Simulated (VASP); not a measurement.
# RbNbCl6 (P1) in VASP: a series of runs

Runs on RbNbCl6. Level: PBE. Tasks: single point.

Program: VASP 6.6.1. These are calculated values, not measurements. Logs are shortened: lines on timing, memory, paths and dates and some standing lists are left out, and cuts for length are marked.

**1. The structure**

The typed cell holds 16 atoms: a = 6.947 Å, b = 6.947 Å, c = 12.452 Å, α = 100.38°, β = 100.38°, γ = 54.89°.

The cell comes from a database or a generator and needn't be the stable form of this composition.

**2. Single point, PBE**

Contents of INCAR:

```
SYSTEM = RbNbCl6
ALGO = Fast
EDIFF = 1E-7
ENCUT = 520
GGA = PE
ISIF = 2
ISMEAR = -1
LASPH = .True.
LCHARG = .True.
LELF = .True.
LREAL = Auto
LVHAR = .True.
LWAVE = .False.
NBANDS = 78
NELM = 80
PREC = Accurate
SIGMA = 0.05
```

Contents of KPOINTS:

```
k-points
0
Gamma
  2 2 1
  0 0 0
```

Contents of POSCAR:

```
RbNbCl6
1.0
    6.1650060000     -3.2016450000      0.0000000000
    6.1650060000      3.2016450000      0.0000000000
   -2.5280380000      0.0000000000     12.1924820000
Rb Nb Cl
2 2 12
Direct
    0.0000994427      0.8897670980      0.7454921812
    0.7832089427      0.1639023050      0.2531395986
    0.4840207532      0.0411234301      0.5087807388
    0.0725788682      0.4293017404     -0.0018207942
    0.5332009965      0.3182489953      0.6215469500
    0.5107816043      0.7163634224      0.3725246426
    0.7396107306      0.4790259375      0.9024003480
    0.3423441498      0.5267493540      0.1101908537
    0.5890794602      0.7750151276      0.6503269802
    0.3282231926      0.2714711168      0.3625020730
    0.2670709444      0.4502892587      0.8638438015
    0.9760426754      0.4455653739      0.1677673176
    0.3075387038      0.0013523527     -0.0465122688
    0.8227703285      0.8872684224      0.9966223448
    0.8800305996      0.8534505135      0.4628179890
    0.0774188577      0.2233126092      0.5210013843
```

Potentials or basis: VASP PAW PBE potentials, release 64 (Rb_sv, Nb_sv, Cl).

Command:

```
$ cat potpaw_PBE.64/Rb_sv/POTCAR potpaw_PBE.64/Nb_sv/POTCAR potpaw_PBE.64/Cl/POTCAR > POTCAR
$ mpirun -np 1 vasp_std > vasp.out
```

OUTCAR:

```text
SYSTEM = RbNbCl6
   EDIFF = 1E-7
   ENCUT = 520
   GGA = PE
   ISIF = 2
   ISMEAR = -1
   LASPH = .True.
   LREAL = Auto
   NELM = 80
   PREC = Accurate

 ion  position               nearest neighbor table
   1  0.000  0.890  0.745-  11 3.01   5 3.24  13 3.33   9 3.35  15 3.47  14 3.57   7 3.70   5 3.85
                             3 3.95   9 4.05  16 4.22
   2  0.783  0.164  0.253-   8 3.11  10 3.30  12 3.32   6 3.34  14 3.39  15 3.41  16 3.67   8 4.21
                            10 4.22
   3  0.484  0.041  0.509-  10 2.32   5 2.32  16 2.36  15 2.40   9 2.49   6 2.50   1 3.95
   4  0.073  0.429  0.998-   7 2.26  12 2.29  11 2.40  13 2.44   8 2.47  14 2.61
   5  0.533  0.318  0.622-   3 2.32   1 3.24   1 3.85
   6  0.511  0.716  0.373-   3 2.50   2 3.34
   7  0.740  0.479  0.902-   4 2.26   1 3.70
   8  0.342  0.527  0.110-   4 2.47   2 3.11   2 4.21
   9  0.589  0.775  0.650-   3 2.49   1 3.35   1 4.05
  10  0.328  0.271  0.363-   3 2.32   2 3.30   2 4.22
  11  0.267  0.450  0.864-   4 2.40   1 3.01
  12  0.976  0.446  0.168-   4 2.29   2 3.32
  13  0.308  0.001  0.953-   4 2.44   1 3.33
  14  0.823  0.887  0.997-   4 2.61   2 3.39   1 3.57
  15  0.880  0.853  0.463-   3 2.40   2 3.41   1 3.47
  16  0.077  0.223  0.521-   3 2.36   2 3.67   1 4.22

  LATTYP: Found a base centered monoclinic cell.
 ALAT       =    12.3300120000
 B/A-ratio  =     0.5193255286
 C/A-ratio  =     1.0098782426
 COS(beta)  =    -0.2030257310

  Lattice vectors:

 A1 = (   6.1650060000,  -3.2016450000,   0.0000000000)
 A2 = (   6.1650060000,   3.2016450000,   0.0000000000)
 A3 = (  -2.5280380000,   0.0000000000,  12.1924820000)

Analysis of symmetry for initial positions (statically):
=====================================================================
 Subroutine PRICEL returns:
 Original cell was already a primitive cell.

 Routine SETGRP: Setting up the symmetry group for a
 base centered monoclinic supercell.

 Subroutine GETGRP returns: Found  1 space group operations
 (whereof  1 operations were pure point group operations)
 out of a pool of  4 trial point group operations.

The static configuration has the point symmetry C_1 .

Analysis of symmetry for dynamics (positions and initial velocities):
=====================================================================
 Subroutine PRICEL returns:
 Original cell was already a primitive cell.

 Routine SETGRP: Setting up the symmetry group for a
 base centered monoclinic supercell.

 Subroutine GETGRP returns: Found  1 space group operations
 (whereof  1 operations were pure point group operations)
 out of a pool of  4 trial point group operations.

The dynamic configuration has the point symmetry C_1 .

 Subroutine INISYM returns: Found  1 space group operations
 (whereof  1 operations are pure point group operations),
 and found     1 'primitive' translations

----------------------------------------------------------------------------------------

                                     Primitive cell

  volume of cell :     481.3143

  direct lattice vectors                    reciprocal lattice vectors
     6.165006000 -3.201645000  0.000000000     0.081102922 -0.156169719  0.016816204
     6.165006000  3.201645000  0.000000000     0.081102922  0.156169719  0.016816204
    -2.528038000  0.000000000 12.192482000     0.000000000  0.000000000  0.082017755

  length of vectors
     6.946785565  6.946785565 12.451810850     0.176775139  0.176775139  0.082017755

  position of ions in fractional coordinates (direct lattice)
     0.000099443  0.889767098  0.745492181
     0.783208943  0.163902305  0.253139599
     0.484020753  0.041123430  0.508780739
     0.072578868  0.429301740  0.998179206
     0.533200996  0.318248995  0.621546950
     0.510781604  0.716363422  0.372524643
[... 8 lines left out ...]
     0.880030600  0.853450514  0.462817989
     0.077418858  0.223312609  0.521001384

  ion indices of the primitive-cell ions
   primitive index   ion index
                 1           1
                 2           2
                 3           3
                 4           4
                 5           5
                 6           6
[... 8 lines left out ...]
                15          15
                16          16

----------------------------------------------------------------------------------------

 KPOINTS: k-points

Automatic generation of k-mesh.
 Grid dimensions read from file:
 generate k-points for:    2    2    1

 Generating k-lattice:

  Cartesian coordinates                     Fractional coordinates (reciprocal lattice)
     0.040551461 -0.078084860  0.008408102     0.500000000  0.000000000  0.000000000
     0.040551461  0.078084860  0.008408102     0.000000000  0.500000000  0.000000000
     0.000000000  0.000000000  0.082017755     0.000000000  0.000000000  1.000000000

  Length of vectors
     0.088387570  0.088387570  0.082017755

  Shift w.r.t. Gamma in fractional coordinates (k-lattice)
[... 43 lines left out ...]
   NUPDOWN=      -1.0000    fix difference up-down
   EMIN   =  10.00;   EMAX   =-10.00  energy-range for DOS
   EFERMI =   0.00;   METHOD = LEGACY
   ISMEAR =    -1;   SIGMA  =   0.05  broadening in eV -4-tet -1-fermi 0-gaus
   EFERMI_NEDOS =   21; number of points for ismear=-14 and -15
   IALGO  =     68    algorithm
   IMIX   =      4    mixing-type and parameters
     AMIX     =   0.40;   BMIX     =  1.00
     AMIX_MAG =   1.60;   BMIX_MAG =  1.00
  volume/ion in A,a.u.               =      30.08       203.00
  Fermi-wavevector in a.u.,A,eV,Ry     =   1.052774  1.989455 15.079792  1.108333
  Thomas-Fermi vector in A             =   2.187870
   LORBIT       =      0    0 simple, 1 ext, 2 COOP (PROOUT), +10 PAW based schemes
   GGA     = PE    functional components
   LHFCALC =     F    Hartree Fock is set to
   AEXX    =    0.0000 exact exchange contribution
   IVDW    =     0    specifies the selected vdW correction
   LEPSILON=     F    determine dielectric tensor
   LRPA    =     F    only Hartree local field effects (RPA)
 non-spin polarized calculation
 RMM-DIIS sequential band-by-band and
  energy-cutoff  :      520.00
  volume of cell :      481.31
 maximum number of plane-waves:     12962
 NGX is ok and might be reduce to    54
   NGX = 25   NGY = 25   NGZ = 47

 number of electron     127.9999999 magnetization

 Free energy of the ion-electron system (eV)
  ---------------------------------------------------
  ext. energy  EPLUGINS =         0.00000000
  ---------------------------------------------------
  free energy    TOTEN  =       -66.55717841 eV

  energy without entropy =      -66.55717727  energy(sigma->0) =      -66.55717784

 E-fermi :   0.8583     XC(G=0):  -7.8244

 val. band max:        0.1513435624   @ k =   0.0000   0.0000   0.0000
 cond. band min:       1.5888712726   @ k =   0.5000  -0.0000  -0.0000
 fundamental gap:      1.4375277102
 Fermi energy:         0.8582896209

 k-point     1 :       0.0000    0.0000    0.0000
  band No.  band energies     occupation
      1     -56.0501      2.00000
      2     -55.8712      2.00000
      3     -32.0452      2.00000
      4     -32.0122      2.00000
      5     -32.0057      2.00000
      6     -31.9065      2.00000
[... 68 lines left out ...]
     75       5.5448      0.00000
     76       6.8841      0.00000

 k-point     2 :       0.5000   -0.0000   -0.0000
  band No.  band energies     occupation
      1     -56.0501      2.00000
      2     -55.8712      2.00000
      3     -32.0452      2.00000
      4     -32.0122      2.00000
      5     -32.0057      2.00000
      6     -31.9065      2.00000
[... 68 lines left out ...]
     75       6.9352      0.00000
     76       7.3031      0.00000

 k-point     3 :      -0.0000    0.5000   -0.0000
  band No.  band energies     occupation
      1     -56.0501      2.00000
      2     -55.8712      2.00000
      3     -32.0452      2.00000
      4     -32.0122      2.00000
      5     -32.0057      2.00000
      6     -31.9065      2.00000
[... 68 lines left out ...]
     75       6.8143      0.00000
     76       7.3631      0.00000

 k-point     4 :       0.5000    0.5000   -0.0000
  band No.  band energies     occupation
      1     -56.0501      2.00000
      2     -55.8712      2.00000
      3     -32.0452      2.00000
      4     -32.0122      2.00000
      5     -32.0057      2.00000
      6     -31.9065      2.00000
[... 68 lines left out ...]
     75       6.8874      0.00000
     76       7.0025      0.00000
 [bands above 76 left out]

------------------------ aborting loop because EDIFF is reached ----------------------------------------

  FORCE on cell =-STRESS in cart. coord.  units (eV):
  Direction    XX          YY          ZZ          XY          YZ          ZX
  --------------------------------------------------------------------------------------
  -------------------------------------------------------------------------------------
  Total        0.9347296      0.2444428      4.1691445     -4.0736038     -2.9929379      0.1634014
  in kB        3.1114855      0.8136900     13.8780591    -13.5600277     -9.9627561      0.5439230
  external PRESSURE =       5.9344115 kB  Pullay stress =       0.0000000 kB

 VOLUME and BASIS-vectors are now :
 -----------------------------------------------------------------------------
  energy-cutoff  :      520.00
  volume of cell :      481.31
      direct lattice vectors                 reciprocal lattice vectors
     6.165006000 -3.201645000  0.000000000     0.081102922 -0.156169719  0.016816204
     6.165006000  3.201645000  0.000000000     0.081102922  0.156169719  0.016816204
    -2.528038000  0.000000000 12.192482000     0.000000000  0.000000000  0.082017755

 POSITION                                       TOTAL-FORCE (eV/Angst)
 -----------------------------------------------------------------------------------
      3.60140      2.84840      9.08940         0.239181      0.110378      0.041667
      5.19900     -1.98280      3.08640        -0.015786     -0.374267      0.045942
      1.95130     -1.41800      6.20330        -1.394621     -0.726589     -0.748756
      0.57066      1.14210     12.17028         1.546336     -0.489845     -0.283700
      3.67790     -0.68820      7.57820        -0.202481      0.073880      0.205533
      6.62360      0.65820      4.54200         0.259960      0.555171      0.584031
[... 8 lines left out ...]
      9.51690     -0.08510      5.64290        -0.060913      0.094955      0.290428
      0.53690      0.46710      6.35230        -0.055354     -0.319413      0.536958
 -----------------------------------------------------------------------------------
    total drift:                               -0.000864     -0.002320      0.001473

  FREE ENERGIE OF THE ION-ELECTRON SYSTEM (eV)
  ---------------------------------------------------
  free  energy   TOTEN  =       -66.5571784083 eV

  energy  without entropy=      -66.5571772663  energy(sigma->0) =      -66.55717784
```

It took 31 min on 1 thread of Intel Xeon Platinum 8488C (Sapphire Rapids), shared host; peak memory 0.65 GiB.

What came out:

| Quantity | Value |
| --- | --- |
| Free energy | -66.5572 eV |
| Pressure | 0.6 GPa |
| Largest force | 1.766 eV/Å |
| Band gap on the k mesh | 1.44 eV, indirect (least direct gap 1.45 eV) |

Forces in eV/Å, atoms in the order of the input:
```
Rb   0.239  0.110  0.042
Rb  -0.016 -0.374  0.046
Nb  -1.395 -0.727 -0.749
Nb   1.546 -0.490 -0.284
Cl  -0.202  0.074  0.206
Cl   0.260  0.555  0.584
Cl  -0.311 -0.131 -0.366
Cl  -0.372 -0.025  0.115
Cl   0.868  0.702 -0.557
Cl   0.482 -0.326 -0.020
Cl  -0.798 -0.311 -0.250
Cl  -0.336  0.315 -0.220
Cl   0.454  1.617  0.545
Cl  -0.303 -0.767  0.081
Cl  -0.061  0.095  0.290
Cl  -0.055 -0.319  0.537
```

Caveat: the k mesh is coarse (spacing up to 0.56 Å⁻¹), so the values aren't converged; an odd mesh through Γ misses points on the zone boundary, where band edges often lie; forces of over 1 eV/Å show positions far from the minimum, so gaps and moduli don't describe the material at rest.

**3. Single point, PBE**

Contents of INCAR:

```
PREC = Accurate ; ENCUT = 520
EDIFF = 1E-6 ; ISMEAR = -1
SIGMA = 0.05 ; LREAL = Auto
LASPH = True ; NELM = 100
ALGO = Normal ; ISIF = 2
LWAVE = False ; LCHARG = False
GGA = PE ; NBANDS = 78
```

Contents of KPOINTS:

```
regular mesh
0
Gamma
  2 2 1
```

Contents of POSCAR:

```
RbNbCl6
1.0
    6.1650060000     -3.2016450000      0.0000000000
    6.1650060000      3.2016450000      0.0000000000
   -2.5280380000      0.0000000000     12.1924820000
Rb Nb Cl
2 2 12
Direct
    0.0448747181      0.9282955846      0.7674729395
    0.9079187824      0.0206249069      0.2840848976
    0.4185549111      0.0643932224      0.5054426162
    0.0994113869      0.4382372092     -0.0126553396
    0.4754305469      0.3402500381      0.6168719380
    0.3740581812      0.8317916276      0.3657663796
    0.7705431930      0.5000260057      0.8421419035
    0.3986376062      0.4542652601      0.1042117593
    0.5341655238      0.8054635597      0.6258692857
    0.3347016918      0.2858830376      0.3530044170
    0.2865394937      0.3556289774      0.8299212580
    0.8214991381      0.5745635784      0.1252493135
    0.2993223429      0.0700651954      0.0506623672
    0.9672932248      0.8225238953      0.9965567306
    0.8081196947      0.7983747043      0.4644501423
   -0.0035841982      0.2773963603      0.5199105482
```

Potentials or basis: VASP PAW PBE potentials, release 64 (Rb_sv, Nb_sv, Cl).

Command:

```
$ cat potpaw_PBE.64/Rb_sv/POTCAR potpaw_PBE.64/Nb_sv/POTCAR potpaw_PBE.64/Cl/POTCAR > POTCAR
$ mpirun -np 1 vasp_std > vasp.out
```

Run time: 8.6 min. Hardware: 1 thread of Intel Xeon Platinum 8488C (Sapphire Rapids), shared host; peak memory 0.6 GiB.

Results (log left out):

```yaml
Free_energy: -66.1716 eV
Pressure: 2.9 GPa
Largest_force: 2.145 eV/Å
Band_gap_on_the_k_mesh: 1.93 eV, indirect (least direct gap 1.94 eV)
```

Forces in eV/Å, atoms in the order of the input:
```
Rb   0.013 -0.069 -0.213
Rb  -0.736  1.057 -0.657
Nb   1.012  1.566 -0.721
Nb  -1.070  0.143  0.544
Cl   0.116 -0.081 -0.007
Cl  -1.216 -1.248 -1.111
Cl  -0.006 -0.476  0.837
Cl   0.192 -0.583  0.379
Cl  -0.947 -0.126  1.533
Cl   0.353  0.115  0.204
Cl  -0.205 -0.391  0.162
Cl   0.297 -0.539 -0.503
Cl  -0.314  0.027 -0.583
Cl   0.947  1.911 -0.234
Cl   1.423 -0.649  0.034
Cl   0.142 -0.655  0.337
```

Stress tensor (GPa, compression positive):
```
 3.65  0.72  0.43
 0.72  2.89 -0.18
 0.43 -0.18  2.16
```

Levels at points of the mesh, in eV from the valence-band top:
```
           k point  band 62  band 63  band 64  band 65  band 66  band 67
(0.00, 0.00, 0.00)    -0.23    -0.11    -0.01     1.93     2.00     2.05
(0.50, 0.00, 0.00)    -0.21    -0.19     0.00     1.96     2.06     2.08
(0.00, 0.50, 0.00)    -0.28    -0.23    -0.09     1.96     2.09     2.23
(0.50, 0.50, 0.00)    -0.29    -0.19    -0.06     2.00     2.09     2.12
```

Caveat: the k mesh is coarse (spacing up to 0.56 Å⁻¹), so the values aren't converged; an odd mesh through Γ misses points on the zone boundary, where band edges often lie; forces of over 1 eV/Å show positions far from the minimum, so gaps and moduli don't describe the material at rest.

**4. Single point, PBE**

Contents of INCAR:

```
PREC = Accurate
ENCUT = 520
EDIFF = 1E-6
ISMEAR = -1
SIGMA = 0.05
LREAL = Auto
LASPH = T
NELM = 60
ALGO = Normal
ISIF = 2
LWAVE = F
LCHARG = F
GGA = PE
NBANDS = 78
```

Contents of KPOINTS:

```
Automatic mesh
0
Gamma
  2 2 1
```

Contents of POSCAR:

```
RbNbCl6
1.0
    6.1650060000     -3.2016450000      0.0000000000
    6.1650060000      3.2016450000      0.0000000000
   -2.5280380000      0.0000000000     12.1924820000
Rb Nb Cl
2 2 12
Direct
    0.1381569629      0.8395776388      0.7449016533
    0.8335486829      0.0135639563      0.2514418311
    0.4386275594      0.0498274269      0.4899166552
    0.0539802776      0.4942851833      0.0040188700
    0.3748328538      0.4040678252      0.5922091991
    0.5325204407      0.6759779446      0.3931110991
    0.7651593678      0.4807743095      0.8790170861
    0.3824965589      0.5139602284      0.1389462785
    0.5377816467      0.8924118446      0.6693140904
    0.3206178459      0.2132667811      0.3290306272
    0.3313250521      0.3283890614      0.8729067634
    0.8659860496      0.5855677022      0.1516344252
    0.1840861454      0.1348302161      0.0462498120
    0.8806121629      0.9043499602      0.9687363082
    0.8612701336      0.8779178257      0.4956825034
    0.0508755217      0.2270037308      0.4878990184
```

Command:

```
$ cat potpaw_PBE.64/Rb_sv/POTCAR potpaw_PBE.64/Nb_sv/POTCAR potpaw_PBE.64/Cl/POTCAR > POTCAR
$ mpirun -np 1 vasp_std > vasp.out
```

Run time: 9.7 min. Hardware: 1 thread of Intel Xeon Platinum 8488C (Sapphire Rapids), shared host; peak memory 0.61 GiB.

The run converged. Its results:

- Free energy: -66.3652 eV
- Pressure: 2.4 GPa
- Largest force: 2.424 eV/Å
- Band gap on the k mesh: 1.82 eV, direct

Forces in eV/Å, atoms in the order of the input:
```
Rb   0.114  0.400  0.414
Rb   0.834  0.307  0.172
Nb  -0.061 -1.875  1.105
Nb   1.996 -0.330 -1.335
Cl   0.280 -0.774 -0.224
Cl   0.233  0.695  0.473
Cl   0.208  0.183 -0.161
Cl  -0.781  0.549 -0.741
Cl  -0.034  0.139 -0.657
Cl   1.026 -0.138 -1.255
Cl  -0.082  0.400  0.158
Cl  -0.789  1.523  1.449
Cl  -0.612 -2.026 -0.147
Cl  -0.672 -0.565  0.257
Cl   0.030  0.473 -0.206
Cl  -1.691  1.039  0.700
```

Stress tensor (GPa, compression positive):
```
 2.33 -0.04 -0.97
-0.04  2.38  1.16
-0.97  1.16  2.36
```

Levels at points of the mesh, in eV from the valence-band top:
| k point | band 62 | band 63 | band 64 | band 65 | band 66 | band 67 |
| --- | --- | --- | --- | --- | --- | --- |
| (0.00, 0.00, 0.00) | -0.42 | -0.35 | 0.00 | 1.82 | 1.94 | 2.03 |
| (0.50, 0.00, 0.00) | -0.42 | -0.40 | -0.09 | 1.87 | 1.94 | 1.97 |
| (0.00, 0.50, 0.00) | -0.37 | -0.26 | -0.11 | 1.90 | 1.96 | 2.03 |
| (0.50, 0.50, 0.00) | -0.34 | -0.22 | -0.19 | 1.90 | 2.00 | 2.07 |

Caveat: the k mesh is coarse (spacing up to 0.56 Å⁻¹), so the values aren't converged; an odd mesh through Γ misses points on the zone boundary, where band edges often lie; forces of over 1 eV/Å show positions far from the minimum, so gaps and moduli don't describe the material at rest.
